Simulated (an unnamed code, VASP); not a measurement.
## CrO2 in two plane-wave programs

Aim: how closely do two programs agree when they are given the same cell, functional and k mesh? The cell is taken from a series of runs on this material, whose earlier steps may have relaxed, scaled, displaced or heated it; both programs get it as it stands.

Calculated with the unnamed code; plane waves, with VASP 6.6.1 beside it; B3LYP.

In doubt: where a d or f shell is part filled, a hybrid can land on a higher state, so the values of those runs are not to be relied on.

## 1. Starting point

The structure is tetragonal, space group P4_2/mnm (No. 136). The conventional cell has a = 4.421 Å, b = 4.421 Å, c = 2.917 Å, α = 90.00°, β = 90.00°, γ = 90.00°. Nearest to Cr lie 6 O at 1.89 to 1.91 Å. Nearest to O lie 3 Cr at 1.89 to 1.91 Å. Farther neighbours and most contacts between anions are not listed.

As a file:

```cif
data_structure
_symmetry_space_group_name_H-M 'P4_2/mnm'
_symmetry_Int_Tables_number 136
_cell_length_a 4.4210
_cell_length_b 4.4210
_cell_length_c 2.9170
_cell_angle_alpha 90.000
_cell_angle_beta 90.000
_cell_angle_gamma 90.000
_cell_volume 57.01
loop_
_atom_site_label
_atom_site_type_symbol
_atom_site_symmetry_multiplicity
_atom_site_Wyckoff_symbol
_atom_site_fract_x
_atom_site_fract_y
_atom_site_fract_z
_atom_site_occupancy
Cr1 Cr 2 a 0.50000 0.50000 0.50000 1
O1 O 4 f 0.80168 0.19832 0.50000 1
```

## 2. The unnamed code: single point, B3LYP

The unnamed code runs on its default PAW (the set named soft_2) files.

With cell and atoms fixed, the geometry can't cause a difference; cores, projectors, grids and the points listed under the comparison can.

Input file input.yaml:

```yaml
crystal:
  lattice:
    - [4.421, 0.0, 0.0]
    - [0.0, 4.421, 0.0]
    - [0.0, 0.0, 2.917]
  atoms:
    - { symbol: Cr, position: [0.5, 0.5, 0.5], spin: 2.0 }
    - { symbol: Cr, position: [0.0, 0.0, 0.0], spin: 2.0 }
    - { symbol: O, position: [0.8016834689, 0.1983165311, 0.5] }
    - { symbol: O, position: [0.6983165311, 0.6983165311, 0.0] }
    - { symbol: O, position: [0.1983165311, 0.8016834689, 0.5] }
    - { symbol: O, position: [0.3016834689, 0.3016834689, 0.0] }
magnetization:
  spin_polarized: true
kpoints:
  mp_grid: { grid: [3, 3, 5] }
scf:
  lower_state_search: "off"
  occupations: { method: fermi_dirac, width: 0.02 }
hamiltonian:
  xc: b3lyp
output:
  efg:
    contact_densities: true
    quadrupole_moments_barn: { Cr: -0.15, O: -0.02558 }
  forces: false
```

Run with:

```console
dft run input.yaml --threads 4 --pin off --max-ram 8192MiB --backend cpu --events-out ev --progress --plain --runs-dir out
```

Numbers of over 12 decimals in the logs are rounded to 6 here.

The program printed:

```text
Engine: dft, aarch64-unknown-linux-gnu
Pseudopotentials: kind: paw
Pseudopotential: Cr, paw, valence charge 14, recommended cutoff 420 eV (normal), Cr.paw
Pseudopotential: O, paw, valence charge 6, recommended cutoff 420 eV (normal), O.paw
Functional definition: B3LYP
  parameter a0 = 0.2
  parameter ax = 0.72
  parameter ac = 0.81
  exchange = (1 - a0 - ax)*slater_x + ax*b88_x + a0*exact_x
  correlation = (1 - ac)*vwn_rpa_c + ac*lyp_c
Crystal: 6 atoms, lattice volume = 57.013 Å³
Basis set: ecut = 420 eV, 1121 PW (Γ), exchange–correlation on 60×60×40 points (8 copies of the dense FFT grid, shifted against one another)
Bands: 34, of which v1, the nominal top of the filled ones, is band 26 counted from 1 (25 counted from 0)
Symmetry: 16 space group operations
Space group: P42/mnm (ITA 136), of the structure as read, at distance tolerance 3.8e-5 Å
Magnetic group: BNS 136.495 (UNI 1155), of the structure as read, at distance tolerance 3.8e-5 Å
k-points: 9 of 45
Non-local potential: Cr, projectors of the file, l = 0: 3, l = 1: 2, l = 2: 3, l = 3: 1
Non-local potential: O, projectors of the file, l = 0: 2, l = 1: 2, l = 2: 1
PAW form: soft (Blöchl's): semilocal exchange-correlation on the pseudo side does not see the compensation charge
PAW frozen core: Cr, regenerated for the run's functional, and the local potential with it (the file was generated under x = pbe(κ = 0.804, μ = 0.219515), c = pbe(β = 0.066725))
PAW frozen core: O, regenerated for the run's functional, and the local potential with it (the file was generated under x = pbe(κ = 0.804, μ = 0.219515), c = pbe(β = 0.066725))
PAW one-centre angular grid: Cr, 590 points (default); XC on 64 Gauss nodes
PAW one-centre angular grid: O, 110 points (default); XC on 64 Gauss nodes
Initial density: superposition of atomic densities (chi_scale 0.1, normalization cell, long waves kept (reshape's long-wave potential 0.00 eV rms))
Starting moments: Σ|m| = 4 μB on 2 of 6 sites
Initial wavefunctions: pseudopotential atomic-orbital guess
Functional: x = 0.1 slater + 0.9 b88, c = 0.19 vwn_rpa + 0.81 lyp, warm-up for x = 0.08 slater + 0.72 b88 + 0.2 exact, c = 0.19 vwn_rpa + 0.81 lyp
iter 1 solved again at ethr=1.48e-2 eV; its pass at ethr=1.00e-1 eV (dr2=7.69e0 eV) is discarded
SCF iter   1: F=—  HF=-9046.555370 eV  |F-HF|=—  |Δ(HF+E_count)|=         —  Δρ=6.46e-2 (↑6.46e-2 ↓6.19e-2)  dr2=7.67e0  dr2_m=2.89e-1  M=4.000 μB ∫|m|=4.193 μB  β_m=1.00  ethr=1.48e-2  ⟨swp⟩=2.0  Hψ=2865  notcnv=0
preconditioner: auto → none  [insulator: Δε(μ)=0.132 eV  Ē_g=10.075 eV  σ=0.020 eV  W_gap=0.68  n_scr=18 (ndim 8)  ℏωp=29.5 eV  f_vac=0.000  D(μ)=4.26/eV (n_scr^D=46)]
SCF iter   2: F=—  HF=-9046.804816 eV  |F-HF|=—  |Δ(HF+E_count)|=   2.49e-1  Δρ=6.96e-2 (↑6.96e-2 ↓5.08e-2)  dr2=7.24e0  dr2_m=6.06e-2  M=4.000 μB ∫|m|=4.461 μB  β_m=1.00  ethr=1.47e-2  ⟨swp⟩=3.0  Hψ=1499  notcnv=0
preconditioner: auto → Kerker (q_TF=auto, 2.687 Å⁻¹)  [metal: Δε(μ)=0.027 eV  Ē_g=8.723 eV  σ=0.020 eV  W_gap=0.32  n_scr=18 (ndim 8)  ℏωp=29.5 eV  f_vac=0.000  D(μ)=4.23/eV (n_scr^D=46)]
spin=Collinear: Kerker preconditioning applied to the charge; magnetization (m = ρ↑ − ρ↓) channel mixes plain (no charge-response kernel on spin).
iter 3 solved again at ethr=9.13e-4 eV; its pass at ethr=1.39e-2 eV (dr2=4.75e-1 eV) is discarded
SCF iter   3: F=—  HF=-9046.130885 eV  |F-HF|=—  |Δ(HF+E_count)|=   6.74e-1  Δρ=1.90e-2 (↑1.90e-2 ↓1.77e-2)  dr2=5.06e-1  dr2_m=6.88e-3  M=4.000 μB ∫|m|=4.429 μB  β_m=1.00  ethr=9.13e-4  ⟨swp⟩=3.0  Hψ=2525  notcnv=0
SCF iter   4: F=—  HF=-9046.291461 eV  |F-HF|=—  |Δ(HF+E_count)|=   1.61e-1  Δρ=1.46e-2 (↑1.46e-2 ↓1.15e-2)  dr2=3.60e-1  dr2_m=2.29e-3  M=4.000 μB ∫|m|=4.491 μB  β_m=1.00  ethr=9.13e-4  ⟨swp⟩=3.0  Hψ=1617  notcnv=0
SCF iter   5: F=—  HF=-9046.281978 eV  |F-HF|=—  |Δ(HF+E_count)|=   9.48e-3  Δρ=4.70e-3 (↑4.70e-3 ↓3.74e-3)  dr2=2.68e-2  dr2_m=3.38e-4  M=4.000 μB ∫|m|=4.462 μB  β_m=0.30  ethr=6.92e-4  ⟨swp⟩=2.5  Hψ=1257  notcnv=0
SCF iter   6: F=—  HF=-9046.297739 eV  |F-HF|=—  |Δ(HF+E_count)|=   1.58e-2  Δρ=1.41e-3 (↑1.41e-3 ↓1.31e-3)  dr2=2.33e-3  dr2_m=1.83e-4  M=4.000 μB ∫|m|=4.473 μB  β_m=1.00  ethr=5.14e-5  ⟨swp⟩=3.0  Hψ=1441  notcnv=0
SCF iter   7: F=—  HF=-9046.308981 eV  |F-HF|=—  |Δ(HF+E_count)|=   1.12e-2  Δρ=2.86e-3 (↑2.86e-3 ↓2.15e-3)  dr2=1.48e-2  dr2_m=8.85e-5  M=4.000 μB ∫|m|=4.483 μB  β_m=1.00  ethr=4.49e-6  ⟨swp⟩=3.0  Hψ=1544  notcnv=0
SCF iter   8: F=—  HF=-9046.312375 eV  |F-HF|=—  |Δ(HF+E_count)|=   3.39e-3  Δρ=6.33e-4 (↑6.09e-4 ↓6.33e-4)  dr2=6.33e-4  dr2_m=1.56e-5  M=4.000 μB ∫|m|=4.476 μB  β_m=1.00  ethr=4.49e-6  ⟨swp⟩=3.3  Hψ=1634  notcnv=0
[...]
eigensolver tolerance schedule: the retry pair's looser diagonalisation over-reported the residual by 0.24 of it (diagonalisation noise at 0.24 of the residual, at the tolerance the schedule requests for it); recorded, not acted on — ethr = c·dr2/N_el stays at c = 1.0e-1
[...]
SCF 8 stopped early in 5 iterations: F = -9045.696223 eV  dr2 = 6.51e-4
hybrid outer 7: dexx = +6.003e-3 eV, tail = inf eV, Δε = 1.09e-1 eV (about 1.71e-1 eV left of the loop's levels)
Frozen-core exchange: fock
[...]
SCF iter   5: F=—  HF=-9045.696519 eV  |F-HF|=—  |Δ(HF+E_count)|=   3.86e-5  Δρ=1.34e-4 (↑1.34e-4 ↓1.26e-4)  dr2=3.95e-5  dr2_m=2.39e-7  M=4.000 μB ∫|m|=4.984 μB  β_m=0.66  ethr=3.75e-12  ⟨swp⟩=5.2  Hψ=2633  notcnv=0
SCF iter   6: F=—  HF=-9045.696512 eV  |F-HF|=—  |Δ(HF+E_count)|=   6.93e-6  Δρ=9.17e-6 (↑9.17e-6 ↓6.89e-6)  dr2=4.44e-7  dr2_m=1.16e-8  M=4.000 μB ∫|m|=4.982 μB  β_m=0.70  ethr=3.75e-12  ⟨swp⟩=5.1  Hψ=2636  notcnv=0
SCF iter   7: F=—  HF=-9045.696512 eV  |F-HF|=—  |Δ(HF+E_count)|=   9.61e-9  Δρ=2.13e-6 (↑2.13e-6 ↓1.90e-6)  dr2=3.83e-7  dr2_m=1.63e-9  M=4.000 μB ∫|m|=4.983 μB  β_m=0.85  ethr=3.75e-12  ⟨swp⟩=4.0  Hψ=1777  notcnv=0
SCF iter   8: F=—  HF=-9045.696514 eV  |F-HF|=—  |Δ(HF+E_count)|=   1.45e-6  Δρ=2.29e-5 (↑1.99e-5 ↓2.29e-5)  dr2=7.94e-7  dr2_m=4.18e-8  M=4.000 μB ∫|m|=4.982 μB  β_m=0.85  ethr=1.94e-12 (applied; sched 1.88e-12)  ⟨swp⟩=5.0  Hψ=2212  notcnv=0
SCF iter   9: F=-9045.696513 eV  HF=-9045.696513 eV  |F-HF|=5.19e-8  |Δ(HF+E_count)|=   1.35e-7  Δρ=5.76e-6 (↑5.76e-6 ↓4.32e-6)  dr2=7.50e-8  dr2_m=1.01e-9  M=4.000 μB ∫|m|=4.982 μB  ethr=1.88e-12  ⟨swp⟩=4.6  Hψ=1976  notcnv=0
SCF 9 converged in 9 iterations: F = -9045.696513 eV  dr2 = 7.50e-8
hybrid outer 8: dexx = +4.015e-5 eV, tail = 7.00e-5 eV, Δε = 2.50e-2 eV (about 1.57e-2 eV left of the loop's levels)
Frozen-core exchange: fock
SCF iter   1: F=—  HF=-9045.696514 eV  |F-HF|=—  |Δ(HF+E_count)|=         —  Δρ=9.59e-6 (↑9.59e-6 ↓5.42e-6)  dr2=1.08e-7  dr2_m=5.26e-9  M=4.000 μB ∫|m|=4.982 μB  β_m=0.30  ethr=2.41e-9  ⟨swp⟩=2.2  Hψ=1229  notcnv=0
preconditioner: auto → none  [insulator: Δε(μ)=0.834 eV  Ē_g=12.037 eV  σ=0.020 eV  W_gap=0.50  n_scr=18 (ndim 8)  ℏωp=29.5 eV  f_vac=0.020  D(μ)=0.56/eV (n_scr^D=0)]
iter 2 solved again at ethr=1.72e-12 eV; its pass at ethr=1.86e-10 eV (dr2=8.96e-10 eV) is discarded
SCF iter   2: F=-9045.696514 eV  HF=-9045.696514 eV  |F-HF|=1.76e-10  |Δ(HF+E_count)|=   1.78e-8  Δρ=1.50e-6 (↑1.50e-6 ↓1.50e-6)  dr2=7.51e-9  dr2_m=5.15e-10  M=4.000 μB ∫|m|=4.982 μB  ethr=1.72e-12  ⟨swp⟩=3.8  Hψ=2624  notcnv=0
SCF 10 converged in 2 iterations: F = -9045.696514 eV  dr2 = 7.51e-9
hybrid outer 9: dexx = +1.438e-8 eV, tail = 2.89e-8 eV, Δε = 2.61e-4 eV (about 2.46e-4 eV left of the loop's levels)
this state was not tested for a lower state beside it, because the functional holds exact exchange (a hybrid, or Hartree-Fock), whose exchange loop this test does not read (fock_operator); the stability check (scf.self_checks: high) cannot read this state: a pseudopotential is PAW: the check reads norm-conserving sets alone
hybrid SCF converged: 9 outer / 50 inner (+17 warm-up), last move |dexx| = 1.44e-8 eV, tail = 2.89e-8 eV
Magnetization: 4.0000 μB (28.0000 up, 24.0000 down)
Absolute magnetization: 4.9824 μB (∫|ρ↑−ρ↓|, with the PAW one-centre terms)
Spin contamination: 0.1927 ħ² per cell (⟨S²⟩ above its minimum at these occupations)
Per-site moments (μB) at R_I (Å): [(1.836208, 0.778056), (1.836208, 0.778056), (-0.105108, 0.778056), (-0.105108, 0.778056), (-0.105108, 0.778056), (-0.105108, 0.778056)]
Free energy (F): -9045.696514 eV
Frozen-core exchange: fock
Harris-Foulkes:  -9045.696514 eV  (|F-HF|=1.76e-10)
Internal energy: -9045.695898 eV  (E = F + TS)
E sigma→0 (E₀):  -9045.696206 eV
Entropy (-TS):   -0.000616 eV (-0.103 meV/atom)
Fermi energy:    10.335044 eV
--- Per-component energies (eV) ---
  E_band       = -622.649125
  E_kinetic    = 1380.975052
  E_local      = -4405.875675  (includes V_loc(G=0)·N_el)
  E_nonlocal   = 343.501356
  E_hartree    = 1756.185145
  E_xc         = -468.172706
  E_vxc        = -593.723084  (∫ρ·V_xc dr)
  E_exx        = -167.448331  (= α·E_x^exact, valence–valence)
  E_paw        = -2973.403783  (= ΣΔE_a)
  E_vpaw       = -525.010786  (= ΣTr[D̂ρ^β])
  E_aug_tail   = 0.011162  (compensation charges beyond the density's cutoff)
  E_ewald      = -4511.199195
  E_core_change = -0.268924  (= ΣΔE_core)
  E_smearing   = -0.000616  (= −TS)
  E_closure    = -0.000000  (closes the sum)
  Σ components = -9045.696514   (vs F -9045.696514, Δ=1.82e-12)
--- PAW observables at the nuclei: V_zz in 10²¹ V/m², potentials from the cell's mean, atoms counted from 1 ---
  atom   1  Cr V_zz =    -8.304212   η = 0.2043   by run symmetry: allowed   C_q = +30.1192 MHz
            electrostatic potential = -2856.992089 V   contact ρ = 76257.303007 e/Å³   contact ρ_s (e/Å³): all electrons -1.028256, valence +3.420738
  atom   2  Cr V_zz =    -8.304212   η = 0.2043   by run symmetry: allowed   C_q = +30.1192 MHz
            electrostatic potential = -2856.992089 V   contact ρ = 76257.303007 e/Å³   contact ρ_s (e/Å³): all electrons -1.028256, valence +3.420738
  atom   3  O  V_zz =    +2.710684   η = 0.6329   by run symmetry: allowed   C_q = -1.6766 MHz
            electrostatic potential = -625.707141 V   contact ρ = 2154.618888 e/Å³   contact ρ_s (e/Å³): all electrons -0.258166, valence -0.436710
  atom   4  O  V_zz =    +2.710684   η = 0.6329   by run symmetry: allowed   C_q = -1.6766 MHz
            electrostatic potential = -625.707141 V   contact ρ = 2154.618888 e/Å³   contact ρ_s (e/Å³): all electrons -0.258166, valence -0.436710
  atom   5  O  V_zz =    +2.710684   η = 0.6329   by run symmetry: allowed   C_q = -1.6766 MHz
            electrostatic potential = -625.707141 V   contact ρ = 2154.618888 e/Å³   contact ρ_s (e/Å³): all electrons -0.258166, valence -0.436710
  atom   6  O  V_zz =    +2.710684   η = 0.6329   by run symmetry: allowed   C_q = -1.6766 MHz
            electrostatic potential = -625.707141 V   contact ρ = 2154.618888 e/Å³   contact ρ_s (e/Å³): all electrons -0.258166, valence -0.436710
--- Band table (eV; the first three rows and the last of 18) ---
  k-point 0 ↑: bands = [... 22 lower, 7.3960, 7.5094, 8.0916, 8.7894, 8.7894, 8.9217, 9.4544, 12.5015]
  k-point 1 ↑: bands = [... 22 lower, 6.6231, 7.8288, 8.1021, 8.6296, 9.2780, 9.5012, 9.5012, 12.3842]
  k-point 2 ↑: bands = [... 22 lower, 6.8604, 6.8604, 7.7224, 7.8596, 10.3350, 10.5842, 10.5842, 11.5837]
  k-point 8 ↓: bands = [... 22 lower, 7.5307, 7.8229, 12.6525, 13.2169, 13.9228, 14.1911, 14.2465, 14.5343]
  guard bands above this table: 4 of the run's 34 bands. The solve was not asked for them (output.publish_guard_bands: true or output.eigenvalues: true publishes all)
```

Run time: 20 s. Hardware: 4 threads of Arm Neoverse V2, shared host; peak memory 0.83 GiB.

(Continued in part 2 of 2.)

[Lines on the potential files, build, host, timing and source positions are cut from VASP's logs without a mark.]

[Logs are printed without paths, hosts, clocks, repeated set-up lines and the standing remarks that a program may print on its own settings, such as how far it seeks lower states.]

[Hosts, paths, dates, database ids (printed as entryN), source tags and the programs' standing remarks are cut or masked in the printed files.]

[VASP runs that did not converge can be left out without a line of their own.]
